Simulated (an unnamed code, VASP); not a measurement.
# Cross-check of SF6 between VASP and the unnamed code, part 3 of 3

Wanted: the spread between two codes on one cell, functional and k mesh. The cell is taken from a series of runs on this material, whose earlier steps may have relaxed, scaled, displaced or heated it; both programs get it as it stands.

VASP 6.6.1 and the unnamed code.

So far: The structure; VASP: zone-centre phonons, LDA.

## (3) the unnamed code: zone-centre phonons, LDA

Level of this step: the unnamed code beside VASP: Kohn-Sham DFT, plane waves, LDA (unnamed code).

Unnamed-code runs on norm-conserving files, of PseudoDojo where its log says so.

The same cell, functional (in two slightly different forms) and mesh now go to the unnamed code.

Input file input.yaml:

```yaml
crystal:
  lattice:
    - [2.8138663553, 2.8138663553, 2.8138663553]
    - [-2.8138663553, 2.8138663553, 2.8138663553]
    - [-2.8138663553, -2.8138663553, 2.8138663553]
  atoms:
    - { symbol: S, position: [0.0, 0.0, 0.0] }
    - { symbol: F, position: [0.721838188, 0.0, 0.721838188] }
    - { symbol: F, position: [0.278161812, 0.0, 0.278161812] }
    - { symbol: F, position: [0.278161812, 0.721838188, 0.0] }
    - { symbol: F, position: [0.721838188, 0.278161812, 0.0] }
    - { symbol: F, position: [0.0, 0.721838188, 0.278161812] }
    - { symbol: F, position: [0.0, 0.278161812, 0.721838188] }
kpoints:
  mp_grid: { grid: [8, 8, 8] }
hamiltonian:
  xc: lda
  pseudopotentials: { kind: nc, accuracy: standard }
scf:
  occupations: { method: fixed }
output:
  eigenvalues: true
basis:
  ecutwfc: 1142.878
phonons:
  method: dfpt
  dielectric: true
  rigid_motions: translations
  raman: true
```

The run is started by

```
$ dft run input.yaml --threads 16 --pin off --max-ram 32768MiB --backend cpu --events-out ev --progress --plain --runs-dir out
```

The log of the run:

```text
Warning: basis.ecutwfc = 1142.878 eV is below the records' recommended 1142.878222 eV, and the density's cutoff is lower with it unless basis.ecutrho_ratio is high enough to keep the records' density cutoff: compare with a run at a higher cutoff
Engine: dft, x86_64-unknown-linux-gnu
Pseudopotentials: kind: nc
Pseudopotential: S, nc, valence charge 6, recommended cutoff 734.707429 eV (normal), S.nc.paw (PseudoDojo's, or run here from an input of PseudoDojo's; its table is named by hamiltonian.pseudopotentials.accuracy)
Pseudopotential: F, nc, valence charge 7, recommended cutoff 1142.878222 eV (normal), F.nc.paw (PseudoDojo's, or run here from an input of PseudoDojo's; its table is named by hamiltonian.pseudopotentials.accuracy)
Functional definition: SPW92
  exchange = slater_x
  correlation = pw_c
Crystal: 7 atoms, lattice volume = 89.119 Å³
Basis set: ecut = 1142.878 eV, 7803 PW (Γ), exchange–correlation on 108×108×108 points (8 copies of the dense FFT grid, shifted against one another)
Bands: 31, of which v1, the nominal top of the filled ones, is band 24 counted from 1 (23 counted from 0)
Symmetry: 48 space group operations
k-points: 150 of 512 (irreducible under 2 space group operations, time reversal used)
Non-local potential: S, projectors of the file, l = 0: 2, l = 1: 2, l = 2: 2
Non-local potential: F, projectors of the file, l = 0: 2, l = 1: 2, l = 2: 1
Initial density: superposition of atomic densities (chi_scale 0.1, normalization cell, long waves kept (reshape's long-wave potential 0.09 eV rms))
Initial wavefunctions: pseudopotential atomic-orbital guess
Functional: x = slater, c = lda
SCF iter   1: F=—  HF=-4313.661327 eV  |F-HF|=—  |Δ(HF+E_count)|=         —  Δρ=9.92e-2  dr2=4.35e0  ethr=3.10e-3  ⟨swp⟩=5.0  Hψ=20751  notcnv=0  defer=700
preconditioner: auto → Resta (q_TF=auto, 2.461 Å⁻¹)  ε∞=2.7  [insulator: Δε(μ)=7.629 eV  Ē_g=20.613 eV  n_scr=18 (ndim 8)  ℏωp=27.3 eV  f_vac=0.265  ε∞_Penn≈2.7]
SCF iter   2: F=—  HF=-4312.363831 eV  |F-HF|=—  |Δ(HF+E_count)|=    1.30e0  Δρ=4.51e-2  dr2=3.01e-1  ethr=3.10e-3  ⟨swp⟩=3.0  Hψ=9930  notcnv=0  defer=688
SCF iter   3: F=—  HF=-4312.280185 eV  |F-HF|=—  |Δ(HF+E_count)|=   8.36e-2  Δρ=1.79e-2  dr2=5.43e-2  ethr=6.28e-4  ⟨swp⟩=2.0  Hψ=8125  notcnv=0  defer=740
SCF iter   4: F=—  HF=-4312.264365 eV  |F-HF|=—  |Δ(HF+E_count)|=   1.58e-2  Δρ=1.22e-3  dr2=4.47e-4  ethr=1.13e-4  ⟨swp⟩=2.8  Hψ=7737  notcnv=0  defer=740
SCF iter   5: F=—  HF=-4312.264443 eV  |F-HF|=—  |Δ(HF+E_count)|=   7.80e-5  Δρ=3.68e-4  dr2=4.17e-5  ethr=9.31e-7  ⟨swp⟩=2.2  Hψ=7254  notcnv=0  defer=745
SCF iter   6: F=—  HF=-4312.264460 eV  |F-HF|=—  |Δ(HF+E_count)|=   1.72e-5  Δρ=3.81e-5  dr2=5.28e-7  ethr=8.68e-8  ⟨swp⟩=1.7  Hψ=6422  notcnv=0  defer=731
SCF iter   7: F=—  HF=-4312.264369 eV  |F-HF|=—  |Δ(HF+E_count)|=   9.12e-5  Δρ=5.22e-6  dr2=9.86e-9  ethr=1.10e-9  ⟨swp⟩=2.8  Hψ=7918  notcnv=0  defer=495
SCF iter   8: F=—  HF=-4312.264369 eV  |F-HF|=—  |Δ(HF+E_count)|=   2.27e-9  Δρ=1.00e-6  dr2=5.50e-10  ethr=2.05e-11  ⟨swp⟩=2.5  Hψ=7994  notcnv=0  defer=496
SCF iter   9: F=-4312.264369 eV  HF=-4312.264369 eV  |F-HF|=1.55e-11  |Δ(HF+E_count)|=  2.63e-10  Δρ=1.30e-7  dr2=1.29e-11  ethr=1.00e-12  ⟨swp⟩=17.3  Hψ=39574  notcnv=0
SCF 1 converged in 9 iterations: F = -4312.264369 eV  dr2 = 1.29e-11
DFPT response loops at Γ: preconditioner auto → none (the input reference at scf.mixing.eps_inf says where Resta's filter doesn't serve); β = 0.50; Broyden in place of MSR1
── the response to a field inside a basis, on 8×8×8 k-points: an SCF that follows is theirs, and a resumed run solves both again ──
Bands: 25, of which v1, the nominal top of the filled ones, is band 24 counted from 1 (23 counted from 0)
k-points: 26 of 512
Initial density: handed on by an earlier stage of this run
Initial wavefunctions: pseudopotential atomic-orbital guess (no wavefunctions were taken with the density)
Eigensolver: Dense (26 Hₖ)
SCF iter   1: F=—  HF=-4312.225914 eV  |F-HF|=—  |Δ(HF+E_count)|=         —  Δρ=2.37e-4  dr2=5.12e-6  ethr=1.00e-1
preconditioner: auto → Resta (q_TF=auto, 2.461 Å⁻¹)  ε∞=4.2  [insulator: Δε(μ)=6.476 eV  Ē_g=15.189 eV  n_scr=18 (ndim 8)  ℏωp=27.3 eV  f_vac=0.291  ε∞_Penn≈4.2]
SCF iter   2: F=—  HF=-4312.225920 eV  |F-HF|=—  |Δ(HF+E_count)|=   6.08e-6  Δρ=1.24e-4  dr2=1.51e-6  ethr=1.07e-8
SCF iter   3: F=—  HF=-4312.225922 eV  |F-HF|=—  |Δ(HF+E_count)|=   2.42e-6  Δρ=6.11e-6  dr2=2.57e-8  ethr=3.14e-9
SCF iter   4: F=—  HF=-4312.225922 eV  |F-HF|=—  |Δ(HF+E_count)|=   4.17e-9  Δρ=3.13e-6  dr2=2.25e-9  ethr=5.36e-11
SCF iter   5: F=-4312.225922 eV  HF=-4312.225922 eV  |F-HF|=6.55e-11  |Δ(HF+E_count)|=   1.81e-9  Δρ=3.67e-7  dr2=7.54e-11  ethr=4.70e-12
SCF 1 converged in 5 iterations: F = -4312.225922 eV  dr2 = 7.54e-11
DFPT response loops at Γ: mixed as the last ones told, above
DFPT response loops at Γ: mixed as the last ones told, above
DFPT response loops at Γ: mixed as the last ones told, above
SCF converged after 9 iterations
Free energy (F): -4312.264369 eV
Harris-Foulkes:  -4312.264369 eV  (|F-HF|=1.55e-11)
Internal energy: -4312.264369 eV  (E = F + TS)
E sigma→0 (E₀):  -4312.264369 eV
Fermi energy:    -1.459445 eV
--- Per-component energies (eV) ---
  E_band       = -449.816222
  E_kinetic    = 2756.869634
  E_local      = -5080.207817  (includes V_loc(G=0)·N_el)
  E_nonlocal   = -406.025854
  E_hartree    = 1683.831195
  E_xc         = -970.569093
  E_vxc        = -1088.114637  (∫ρ·V_xc dr)
  E_ewald      = -2296.162434
  E_smearing   = -0.000000  (= −TS)
  E_closure    = -0.000000  (closes the sum)
  Σ components = -4312.264369   (vs F -4312.264369, Δ=0.00e0)
--- Band table (eV; the first three rows and the last of 150) ---
  k-point 0: bands = [... 20 lower, -2.6176, -1.4594, -1.4594, -1.4594, 4.9351, 9.0060, 11.0001, 11.0001, ... 3 higher]
  k-point 1: bands = [... 20 lower, -2.6332, -1.4897, -1.4775, -1.4765, 5.0905, 9.1255, 10.8618, 10.9166, ... 3 higher]
  k-point 2: bands = [... 20 lower, -2.6749, -1.5701, -1.5232, -1.5212, 5.4711, 9.4429, 10.5361, 10.7296, ... 3 higher]
  k-point 149: bands = [... 20 lower, -2.5858, -1.5280, -1.5280, -1.5280, 5.5031, 10.8149, 10.8149, 10.8149, ... 3 higher]
--- Phonons (Γ-DFPT): 3 representative perturbations + reference, on 150 of 512 k-points (Σ response iterations 9) ---
  k mesh reduced under 2 symmetry operations, with k and −k counted as one. Each operation leaves every solved perturbation unchanged. A smaller set is not considered because the run solves the response to a homogeneous field
  ASR residual: 5.646e-5 → 0.000e0 eV/Å²; symmetrization residual: 7.012e-6 eV/Å²
  ASR residual per site (eV/Å²): 2.94e-5 5.65e-5 5.65e-5 5.65e-5 5.65e-5 5.65e-5 5.65e-5
  Γ frequencies (cm⁻¹): -41.94 -41.94 -41.94 0.00 0.00 0.00 327.56 327.56 327.56 497.92 497.92 497.92 580.04 580.04 580.04 628.60 628.60 752.82 872.28 872.28 872.28
  ε∞ (high-frequency dielectric tensor):
        1.852121     0.000000     0.000000
        0.000000     1.852121    -0.000000
       -0.000000    -0.000000     1.852121
  softest optical mode at Γ: -41.94 cm⁻¹; the repairs (sum rule, projections) moved no ω² at Γ by more than (1.71 cm⁻¹)²
  Born effective charges Z* (e; rows j = field, columns β = displacement):
    site 0:
         4.04711   -0.00000    0.00000
         0.00000    4.04711   -0.00000
         0.00000   -0.00000    4.04711
    site 1:
        -0.46642   -0.00000    0.00000
        -0.00000   -0.46642    0.00000
         0.00000   -0.00000   -1.09071
    site 2:
        -0.46642   -0.00000   -0.00000
        -0.00000   -0.46642    0.00000
        -0.00000    0.00000   -1.09071
    site 3:
        -1.09071   -0.00000    0.00000
        -0.00000   -0.46642   -0.00000
        -0.00000   -0.00000   -0.46642
    site 4:
        -1.09071    0.00000   -0.00000
         0.00000   -0.46642   -0.00000
        -0.00000   -0.00000   -0.46642
    site 5:
        -0.46642    0.00000   -0.00000
         0.00000   -1.09071    0.00000
        -0.00000    0.00000   -0.46642
    site 6:
        -0.46642   -0.00000   -0.00000
        -0.00000   -1.09071   -0.00000
        -0.00000    0.00000   -0.46642
  Z* charge neutrality: 3.365e-5 e pre-enforcement
  k-mesh period / interband length: 39.0 Å / 0.84 Å = 46.49 at k = (0.0000, 0.0000, 0.0000), direct gap 6.395 eV — 14 or more, which is no proof of convergence
  Raman tensors (in the event stream and the table raman_tensors.tsv): an entry may err by 3.2e-3 Å², one of the second-order susceptibility by 2.8e-20 pm/V (basis, points and sum rule); their sum over the sites missed zero by 2.664e-15 Å² ahead of its enforcement
  optical modes at Γ without the LO–TO term, one row a degenerate level:
      ω (cm⁻¹)  modes    IR ((D/Å)²/amu)  static Raman (Å⁴/amu)  depolarisation
        -41.94      3             0.0000                 0.0000               —
        327.56      3             0.0000                 0.0000               —
        497.92      3             0.0000                 7.0277           0.750
        580.04      3             4.0710                 0.0000               —
        628.60      2             0.0000                15.9935           0.750
        752.82      1             0.0000                65.5640           0.000
        872.28      3            43.1268                 0.0000               —
  optical modes at Γ + LO–TO along q̂ = [1.0000, 0.0000, 0.0000]:
      ω (cm⁻¹)  modes    IR ((D/Å)²/amu)  static Raman (Å⁴/amu)  depolarisation
        -41.94      3             0.0000                 0.0000               —
        327.56      3             0.0000                 0.0000               —
        497.92      3             0.0000                 7.0277           0.750
        580.04      2             2.7140                 0.0000               —
        590.37      1             0.6392                 0.0000               —
        628.60      2             0.0000                15.9935           0.750
        752.82      1             0.0000                65.5640           0.000
        872.28      2            28.7512                 0.0000               —
        975.74      1            15.0934                 0.0000               —
  optical modes at Γ + LO–TO along q̂ = [0.0000, 1.0000, 0.0000]:
      ω (cm⁻¹)  modes    IR ((D/Å)²/amu)  static Raman (Å⁴/amu)  depolarisation
        -41.94      3             0.0000                 0.0000               —
        327.56      3             0.0000                 0.0000               —
        497.92      3             0.0000                 7.0277           0.750
        580.04      2             2.7140                 0.0000               —
        590.37      1             0.6392                 0.0000               —
        628.60      2             0.0000                15.9935           0.750
        752.82      1             0.0000                65.5640           0.000
        872.28      2            28.7512                 0.0000               —
        975.74      1            15.0934                 0.0000               —
  optical modes at Γ + LO–TO along q̂ = [0.0000, 0.0000, 1.0000]:
      ω (cm⁻¹)  modes    IR ((D/Å)²/amu)  static Raman (Å⁴/amu)  depolarisation
        -41.94      3             0.0000                 0.0000               —
        327.56      3             0.0000                 0.0000               —
        497.92      3             0.0000                 7.0277           0.750
        580.04      2             2.7140                 0.0000               —
        590.37      1             0.6392                 0.0000               —
        628.60      2             0.0000                15.9935           0.750
        752.82      1             0.0000                65.5640           0.000
        872.28      2            28.7512                 0.0000               —
        975.74      1            15.0934                 0.0000               —
```

It took 92 s on 16 threads of Intel Xeon 6975P-C (Granite Rapids), shared host; peak memory 6.4 GiB.

## (4) Differences

Known differences besides the potentials themselves: the two LDA forms differ slightly; fixed occupations in the unnamed code, narrow Gaussian smearing in VASP; VASP's response is taken on the typed mesh, the unnamed code refines its own for the field response alone; the cutoff is 1142.88 eV in the unnamed code and 600 eV in VASP; VASP's log shows a relativistic correction to its local exchange, the unnamed code's none. Total energies have different zeros and are not compared.

Both answers:

```tsv
quantity	unnamed code	VASP	difference
ε∞ xx	1.85	1.85	-0.02 %
ε∞ yy	1.85	1.85	-0.02 %
ε∞ zz	1.85	1.85	-0.02 %
Born charge of S1 (mean of the diagonal) (e)	4.05	3.98	+0.07
Born charge of F2 (mean of the diagonal) (e)	-0.67	-0.66	-0.01
optical mode 1 to 3 (imaginary, printed as negative) (cm⁻¹)	-41.9	-54.0	+12.1
optical mode 4 to 6 (cm⁻¹)	327.6	326.3	+0.38 %
optical mode 7 to 9 (cm⁻¹)	497.9	497.0	+0.18 %
optical mode 10 to 12 (cm⁻¹)	580.0	578.0	+0.35 %
optical mode 13 to 14 (cm⁻¹)	628.6	640.2	-1.80 %
optical mode 15 (cm⁻¹)	752.8	752.8	+0.01 %
optical mode 16 to 18 (cm⁻¹)	872.3	872.5	-0.03 %
```

Modes are paired by rising frequency, not by their patterns, so a pair may set unlike modes beside each other; they are those without the splitting of longitudinal modes.

## (5) Results

```yaml
r_m_s_difference_of_the_optical_zone_centre_modes_each_program_s_sorted_by_frequency_zone_centre_phonons_lda: 6.3 cm⁻¹
difference_in_optical_mode_13_to_14_zone_centre_phonons_lda: -1.8 %
```

**Reading.** The r.m.s. difference of the optical zone-centre modes, each program's sorted by frequency is 6.3 cm⁻¹ (zone-centre phonons, LDA). Among the rows given in per cent, the largest difference of the zone-centre phonons, LDA pair is in optical mode 13 to 14, -1.8 %. What causes the difference of the zone-centre phonons, LDA pair stays open here. Such differences can come from data sets, numerical settings and the points named under the comparisons, not from the functional's error against experiment.

[Lines on the potential files, build, host, timing and source positions are cut from VASP's logs without a mark.]

[Logs are printed without paths, hosts, clocks, repeated set-up lines and the standing remarks that a program may print on its own settings, such as how far it seeks lower states.]

[Hosts, paths, dates, database ids (printed as entryN), source tags and the programs' standing remarks are cut or masked in the printed files.]

[VASP runs that did not converge can be left out without a line of their own.]
